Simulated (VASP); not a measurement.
Wanted: the native input for a VASP 6.6.1 run.

* Task: md scan
* Functional: PBEsol
* Potentials or basis: VASP PAW PBE potentials, release 64 (Se, Ca_sv)
* Cutoff: 310 eV
* k mesh: 6 × 6 × 6
* Occupations: gaussian, width 0.03 eV
* Spin: no spin polarisation
* Mode name: optical mode at Gamma along x
* Step ang: 0.02
* Start ang: -0.08
* Mode mass amu: 26.5857
* Ladder: scan
* Ladder role: point
* Ladder axis: ENCUT
* Ladder value: 310
* Further INCAR settings: ALGO = Normal; EDIFF = 1e-07; ISYM = 0; IBRION = 0; POTIM = 1; NSW = 9

The structure of CaSe lies in POSCAR:

```
CaSe
1.0
    0.0000000000      2.9560000000      2.9560000000
    2.9560000000      0.0000000000      2.9560000000
    2.9560000000      2.9560000000      0.0000000000
Se Ca
1 1
Direct
    0.5045554979      0.4954445021      0.4954445021
   -0.0089763018      0.0089763018      0.0089763018

    0.0067330259   0.0000000000   0.0000000000
   -0.0132669741   0.0000000000   0.0000000000
```

One way to write it, as run:

INCAR

```
SYSTEM = CaSe
GGA = PS ; PREC = Accurate
ENCUT = 310 ; EDIFF = 1E-7
ALGO = Normal ; LREAL = .FALSE.
LASPH = .TRUE. ; ISMEAR = 0
SIGMA = 0.03 ; ISYM = 0
LWAVE = .FALSE. ; LCHARG = .FALSE.
IBRION = 0 ; SMASS = -2
POTIM = 1 ; NSW = 9
NELMIN = 4 ; KPAR = 2
```

KPOINTS

```
Automatic mesh
0
Gamma
  6 6 6
  0 0 0
```

Potentials or basis: VASP PAW PBE potentials, release 64 (Se, Ca_sv).

Command:

```bash
$ cat potpaw_PBE.64/Se/POTCAR potpaw_PBE.64/Ca_sv/POTCAR > POTCAR
$ mpirun -np 2 vasp_std > vasp.out
```

Run time: 40 s on 2 MPI ranks on Intel(R) Xeon(R) Platinum 8259CL CPU @ 2.50GHz (Skylake/Cascade Lake), with other jobs on the host, peak memory 0.19 GiB a rank.
